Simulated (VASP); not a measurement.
# LuBRh3 (Pm-3m) in VASP: notebook

Runs on LuBRh3. Level: PBEsol. Tasks: single point.

Everything below comes from runs of VASP 6.6.1. Logs are shortened: lines on timing, memory, paths and dates and some standing lists are left out, and cuts for length are marked.

**1. The cell of the first run**

Symmetry: Pm-3m, No. 221, cubic system. The conventional cell has a = 4.120 Å, b = 4.120 Å, c = 4.120 Å, α = 90.00°, β = 90.00°, γ = 90.00°. Within 3.8 Å of Lu (site symmetry m-3m) lie 12 Rh at 2.91 Å and 8 B at 3.57 Å. B (site symmetry m-3m) has 6 Rh at 2.06 Å within 2.7 Å. Rh (site symmetry 4/mmm) has 2 B at 2.06 Å within 2.7 Å.

**2. Single point, PBEsol**

The input, INCAR:

```
SYSTEM = LuBRh3
ALGO = Normal
EDIFF = 1E-6
ENCUT = 600
GGA = PS
GGA_COMPAT = .False.
ISIF = 2
ISMEAR = 0
LASPH = .True.
LCHARG = .True.
LELF = .True.
LREAL = .False.
LVHAR = .True.
LWAVE = .False.
NBANDS = 44
NELM = 120
PREC = Accurate
SIGMA = 0.2
```

The input, KPOINTS:

```
k-points
0
Gamma
  6 6 6
  0 0 0
```

The input, POSCAR:

```
LuBRh3
1.0
    4.1200000000      0.0000000000      0.0000000000
    0.0000000000      4.1200000000      0.0000000000
    0.0000000000      0.0000000000      4.1200000000
Lu B Rh
1 1 3
Direct
    0.0000000000      0.0000000000      0.0000000000
    0.5000000000      0.5000000000      0.5000000000
    0.0000000000      0.5000000000      0.5000000000
    0.5000000000      0.0000000000      0.5000000000
    0.5000000000      0.5000000000      0.0000000000
```

Potentials or basis: VASP PAW PBE potentials, release 64 (Lu, B, Rh_pv).

The run is started by

```
> cat potpaw_PBE.64/Lu/POTCAR potpaw_PBE.64/B/POTCAR potpaw_PBE.64/Rh_pv/POTCAR > POTCAR
> mpirun -np 1 vasp_std > vasp.out
```

OUTCAR:

```text
SYSTEM = LuBRh3
   EDIFF = 1E-6
   ENCUT = 600
   GGA = PS
   ISIF = 2
   ISMEAR = 0
   LASPH = .True.
   LREAL = .False.
   NELM = 120
   PREC = Accurate

 ion  position               nearest neighbor table
   1  0.000  0.000  0.000-   3 2.91   4 2.91   5 2.91   3 2.91   4 2.91   3 2.91   5 2.91   3 2.91
                             4 2.91   5 2.91   4 2.91   5 2.91
   2  0.500  0.500  0.500-   3 2.06   4 2.06   5 2.06   5 2.06   4 2.06   3 2.06
   3  0.000  0.500  0.500-   2 2.06   2 2.06   4 2.91   5 2.91   1 2.91   5 2.91   1 2.91   4 2.91
                             1 2.91   1 2.91   4 2.91   5 2.91   5 2.91   4 2.91
   4  0.500  0.000  0.500-   2 2.06   2 2.06   3 2.91   5 2.91   1 2.91   5 2.91   1 2.91   3 2.91
                             5 2.91   5 2.91   1 2.91   3 2.91   1 2.91   3 2.91
   5  0.500  0.500  0.000-   2 2.06   2 2.06   3 2.91   4 2.91   1 2.91   3 2.91   4 2.91   1 2.91
                             4 2.91   4 2.91   1 2.91   3 2.91   3 2.91   1 2.91

  LATTYP: Found a simple cubic cell.
 ALAT       =     4.1200000000

  Lattice vectors:

 A1 = (   4.1200000000,   0.0000000000,   0.0000000000)
 A2 = (   0.0000000000,   4.1200000000,   0.0000000000)
 A3 = (   0.0000000000,   0.0000000000,   4.1200000000)

Analysis of symmetry for initial positions (statically):
=====================================================================
 Subroutine PRICEL returns:
 Original cell was already a primitive cell.

 Routine SETGRP: Setting up the symmetry group for a
 simple cubic supercell.

 Subroutine GETGRP returns: Found 48 space group operations
 (whereof 48 operations were pure point group operations)
 out of a pool of 48 trial point group operations.

The static configuration has the point symmetry O_h .

Analysis of symmetry for dynamics (positions and initial velocities):
=====================================================================
 Subroutine PRICEL returns:
 Original cell was already a primitive cell.

 Routine SETGRP: Setting up the symmetry group for a
 simple cubic supercell.

 Subroutine GETGRP returns: Found 48 space group operations
 (whereof 48 operations were pure point group operations)
 out of a pool of 48 trial point group operations.

The dynamic configuration has the point symmetry O_h .

 Subroutine INISYM returns: Found 48 space group operations
 (whereof 48 operations are pure point group operations),
 and found     1 'primitive' translations

----------------------------------------------------------------------------------------

                                     Primitive cell

  volume of cell :      69.9345

  direct lattice vectors                    reciprocal lattice vectors
     4.120000000  0.000000000  0.000000000     0.242718447  0.000000000  0.000000000
     0.000000000  4.120000000  0.000000000     0.000000000  0.242718447  0.000000000
     0.000000000  0.000000000  4.120000000     0.000000000  0.000000000  0.242718447

  length of vectors
     4.120000000  4.120000000  4.120000000     0.242718447  0.242718447  0.242718447

  position of ions in fractional coordinates (direct lattice)
     0.000000000  0.000000000  0.000000000
     0.500000000  0.500000000  0.500000000
     0.000000000  0.500000000  0.500000000
     0.500000000  0.000000000  0.500000000
     0.500000000  0.500000000  0.000000000

  ion indices of the primitive-cell ions
   primitive index   ion index
                 1           1
                 2           2
                 3           3
                 4           4
                 5           5

----------------------------------------------------------------------------------------

 KPOINTS: k-points

Automatic generation of k-mesh.
 Grid dimensions read from file:
 generate k-points for:    6    6    6

 Generating k-lattice:

  Cartesian coordinates                     Fractional coordinates (reciprocal lattice)
     0.040453074  0.000000000  0.000000000     0.166666667  0.000000000  0.000000000
     0.000000000  0.040453074  0.000000000     0.000000000  0.166666667  0.000000000
     0.000000000  0.000000000  0.040453074     0.000000000  0.000000000  0.166666667

  Length of vectors
     0.040453074  0.040453074  0.040453074

  Shift w.r.t. Gamma in fractional coordinates (k-lattice)
     0.000000000  0.000000000  0.000000000

 Subroutine IBZKPT returns following result:
 ===========================================

 Found     20 irreducible k-points:

 Following reciprocal coordinates:
            Coordinates               Weight
  0.000000  0.000000  0.000000      1.000000
  0.166667  0.000000  0.000000      6.000000
  0.333333  0.000000  0.000000      6.000000
  0.500000  0.000000  0.000000      3.000000
  0.166667  0.166667  0.000000     12.000000
  0.333333  0.166667  0.000000     24.000000
[... 12 lines left out ...]
  0.500000  0.500000  0.333333      6.000000
  0.500000  0.500000  0.500000      1.000000
   k-points           NKPTS =     20   k-points in BZ     NKDIM =     20   number of bands    NBANDS=     44
   number of dos      NEDOS =    301   number of ions     NIONS =      5
   total plane-waves  NPLWV =  46656
   dimension x,y,z NGX =    36 NGY =   36 NGZ =   36
   dimension x,y,z NGXF=    72 NGYF=   72 NGZF=   72
   ions per type =               1   1   3
   NGX,Y,Z   is equivalent  to a cutoff of  14.53, 14.53, 14.53 a.u.
   NGXF,Y,Z  is equivalent  to a cutoff of  29.05, 29.05, 29.05 a.u.
 SYSTEM =  LuBRh3
   PREC   = accura    normal or accurate (medium, high low for compatibility)
   ISTART =      0    job   : 0-new  1-cont  2-samecut
   ICHARG =      2    charge: 1-file 2-atom 10-const
   ISPIN  =      1    spin polarized calculation?
   LNONCOLLINEAR =      F non collinear calculations
   LSORBIT =      F    spin-orbit coupling
   LASPH  =      T    aspherical Exc in radial PAW
   ENCUT  =  600.0 eV  44.10 Ry    6.64 a.u.   8.23  8.23  8.23*2*pi/ulx,y,z
   NELM   =    120;   NELMIN=  2; NELMDL= -5     # of ELM steps
   EDIFF  = 0.1E-05   stopping-criterion for ELM
   LREAL  =      F    real-space projection
   EDIFFG = 0.1E-04   stopping-criterion for IOM
   NSW    =      0    number of steps for IOM
   IBRION =     -1    ionic relax: 0-MD 1-quasi-New 2-CG
   NFREE  =      0    steps in history (QN), initial steepest desc. (CG)
   ISIF   =      2    stress and relaxation
   ISYM   =      2    0-nonsym 1-usesym 2-fastsym
   POTIM  = 0.5000    time-step for ionic-motion
   TEBEG  =    0.0;   TEEND  =   0.0 temperature during run
   PSTRESS=    0.0 pullay stress
   NELECT =      73.0000    total number of electrons
   NUPDOWN=      -1.0000    fix difference up-down
   EMIN   =  10.00;   EMAX   =-10.00  energy-range for DOS
   EFERMI =   0.00;   METHOD = LEGACY
   ISMEAR =     0;   SIGMA  =   0.20  broadening in eV -4-tet -1-fermi 0-gaus
   EFERMI_NEDOS =   21; number of points for ismear=-14 and -15
   IALGO  =     38    algorithm
   IMIX   =      4    mixing-type and parameters
     AMIX     =   0.40;   BMIX     =  1.00
     AMIX_MAG =   1.60;   BMIX_MAG =  1.00
  volume/ion in A,a.u.               =      13.99        94.39
  Fermi-wavevector in a.u.,A,eV,Ry     =   1.660677  3.138225 37.522812  2.757849
  Thomas-Fermi vector in A             =   2.747872
   LORBIT       =      0    0 simple, 1 ext, 2 COOP (PROOUT), +10 PAW based schemes
   GGA     = PS    functional components
   LHFCALC =     F    Hartree Fock is set to
   AEXX    =    0.0000 exact exchange contribution
   IVDW    =     0    specifies the selected vdW correction
   LEPSILON=     F    determine dielectric tensor
   LRPA    =     F    only Hartree local field effects (RPA)
 non-spin polarized calculation
 Gauss-broadening in eV      SIGMA  =   0.20
  energy-cutoff  :      600.00
  volume of cell :       69.93
 maximum number of plane-waves:      2360
 NGX is ok and might be reduce to    36
   NGX = 17   NGY = 17   NGZ = 17

 number of electron      73.0000027 magnetization

 Free energy of the ion-electron system (eV)
  ---------------------------------------------------
  ext. energy  EPLUGINS =         0.00000000
  ---------------------------------------------------
  free energy    TOTEN  =       -40.40445152 eV

  energy without entropy =      -40.33580820  energy(sigma->0) =      -40.37012986

 E-fermi :   8.1476     XC(G=0): -13.3715

 val. band max:        8.1025908700   @ k =   0.1667   0.1667   0.0000
 cond. band min:       8.2205919205   @ k =   0.5000   0.3333   0.3333
 fundamental gap:      0.1180010504
 Fermi energy:         8.1476144063

 k-point     1 :       0.0000    0.0000    0.0000
  band No.  band energies     occupation
      1     -46.9303      2.00000
      2     -38.3099      2.00000
      3     -38.3099      2.00000
      4     -38.3099      2.00000
      5     -37.7794      2.00000
      6     -37.7794      2.00000
[... 36 lines left out ...]
     43      14.8599      0.00000
     44      14.8599      0.00000

 k-point     2 :       0.1667    0.0000    0.0000
  band No.  band energies     occupation
      1     -46.9304      2.00000
      2     -38.3066      2.00000
      3     -38.3066      2.00000
      4     -38.3033      2.00000
      5     -37.7860      2.00000
      6     -37.7809      2.00000
[... 36 lines left out ...]
     43      13.6385      0.00000
     44      15.0543      0.00000

 k-point     3 :       0.3333    0.0000    0.0000
  band No.  band energies     occupation
      1     -46.9305      2.00000
      2     -38.2999      2.00000
      3     -38.2999      2.00000
      4     -38.2893      2.00000
      5     -37.7996      2.00000
      6     -37.7860      2.00000
[... 36 lines left out ...]
     43      12.7786      0.00000
     44      14.6694      0.00000

 k-point     4 :       0.5000    0.0000    0.0000
  band No.  band energies     occupation
      1     -46.9305      2.00000
      2     -38.2965      2.00000
      3     -38.2965      2.00000
      4     -38.2820      2.00000
      5     -37.8067      2.00000
      6     -37.7891      2.00000
[... 694 lines left out ...]
     43      14.0731      0.00000
     44      15.0678      0.00000

 k-point    19 :       0.5000    0.5000    0.3333
  band No.  band energies     occupation
      1     -46.9286      2.00000
      2     -38.4773      2.00000
      3     -38.1922      2.00000
      4     -38.1725      2.00000
      5     -37.8874      2.00000
      6     -37.8751      2.00000
[... 36 lines left out ...]
     43      14.1225      0.00000
     44      14.7173      0.00000

 k-point    20 :       0.5000    0.5000    0.5000
  band No.  band energies     occupation
      1     -46.9282      2.00000
      2     -38.4959      2.00000
      3     -38.1725      2.00000
      4     -38.1725      2.00000
      5     -37.8883      2.00000
      6     -37.8883      2.00000
[... 36 lines left out ...]
     43      14.4595      0.00000
     44      14.4595      0.00000

------------------------ aborting loop because EDIFF is reached ----------------------------------------

  FORCE on cell =-STRESS in cart. coord.  units (eV):
  Direction    XX          YY          ZZ          XY          YZ          ZX
  --------------------------------------------------------------------------------------
  -------------------------------------------------------------------------------------
  Total        0.2186217      0.2186217      0.2186217     -0.0000000      0.0000000      0.0000000
  in kB        5.0085511      5.0085511      5.0085511     -0.0000000      0.0000000      0.0000000
  external PRESSURE =       5.0085511 kB  Pullay stress =       0.0000000 kB

 VOLUME and BASIS-vectors are now :
 -----------------------------------------------------------------------------
  energy-cutoff  :      600.00
  volume of cell :       69.93
      direct lattice vectors                 reciprocal lattice vectors
     4.120000000  0.000000000  0.000000000     0.242718447  0.000000000  0.000000000
     0.000000000  4.120000000  0.000000000     0.000000000  0.242718447  0.000000000
     0.000000000  0.000000000  4.120000000     0.000000000  0.000000000  0.242718447

 POSITION                                       TOTAL-FORCE (eV/Angst)
 -----------------------------------------------------------------------------------
      0.00000      0.00000      0.00000         0.000000      0.000000      0.000000
      2.06000      2.06000      2.06000         0.000000      0.000000      0.000000
      0.00000      2.06000      2.06000         0.000000      0.000000      0.000000
      2.06000      0.00000      2.06000         0.000000      0.000000      0.000000
      2.06000      2.06000      0.00000         0.000000      0.000000      0.000000
 -----------------------------------------------------------------------------------
    total drift:                                0.000000      0.000000      0.000000

  FREE ENERGIE OF THE ION-ELECTRON SYSTEM (eV)
  ---------------------------------------------------
  free  energy   TOTEN  =       -40.4044515244 eV

  energy  without entropy=      -40.3358082049  energy(sigma->0) =      -40.37012986
```

Run time: 78 s. Hardware: 1 thread of Intel Xeon Platinum 8259CL at 2.50GHz (Skylake/Cascade Lake), shared host; peak memory 0.25 GiB.

What came out:

| Property | Result |
| --- | --- |
| Free energy | -40.4045 eV |
| Pressure | 0.5 GPa |
| Band gap on the k mesh | zero (an odd number of electrons rules out a gap without spin polarisation) |

Caveat: the PAW data sets were made with another functional, which shifts forces and pressure a little; spin-orbit coupling is left out, which moves the levels of the heavy elements.

**3. Single point, PBEsol**

The input, INCAR:

```
ALGO = Normal ; EDIFF = 1E-6
ENCUT = 600 ; GGA = PS
GGA_COMPAT = False ; ISIF = 2
ISMEAR = 0 ; LASPH = True
LCHARG = False ; LREAL = False
LWAVE = False ; NBANDS = 44
NELM = 120 ; PREC = Accurate
SIGMA = 0.1
```

The input, KPOINTS:

```
k-points
0
Gamma
  6 6 6
```

POSCAR is that of step 2.

Potentials or basis: VASP PAW PBE potentials, release 64 (Lu, B, Rh_pv).

The run is started by

```
> cat potpaw_PBE.64/Lu/POTCAR potpaw_PBE.64/B/POTCAR potpaw_PBE.64/Rh_pv/POTCAR > POTCAR
> mpirun -np 1 vasp_std > vasp.out
```

Wall time 79 s (1 thread of Intel Xeon Platinum 8259CL at 2.50GHz (Skylake/Cascade Lake), shared host); peak memory 0.25 GiB.

Results (log left out):

```
Free energy            : -40.3765 eV
Pressure               : 0.4 GPa
Band gap on the k mesh : zero (an odd number of electrons rules out a gap without spin polarisation)
```

Levels at points of the mesh, in eV from the Fermi level:
```
           k point  band 32  band 33  band 34  band 35  band 36  band 37  band 38  band 39  band 40  band 41
(0.00, 0.00, 0.00)    -1.29    -0.70    -0.70    -0.70     0.34     0.35     0.35     0.35     4.16     4.16
(0.50, 0.00, 0.00)    -1.51    -1.31    -1.15    -1.15    -0.73     0.35     2.05     2.05     3.62     4.07
(0.50, 0.50, 0.00)    -2.25    -2.22    -1.43    -1.17    -0.75    -0.63     1.64     1.64     3.56     3.56
(0.50, 0.50, 0.50)    -1.24    -1.24     0.17     0.17     0.17     1.28     1.28     1.28     2.47     2.47
```

Caveat: the PAW data sets were made with another functional, which shifts forces and pressure a little; spin-orbit coupling is left out, which moves the levels of the heavy elements.
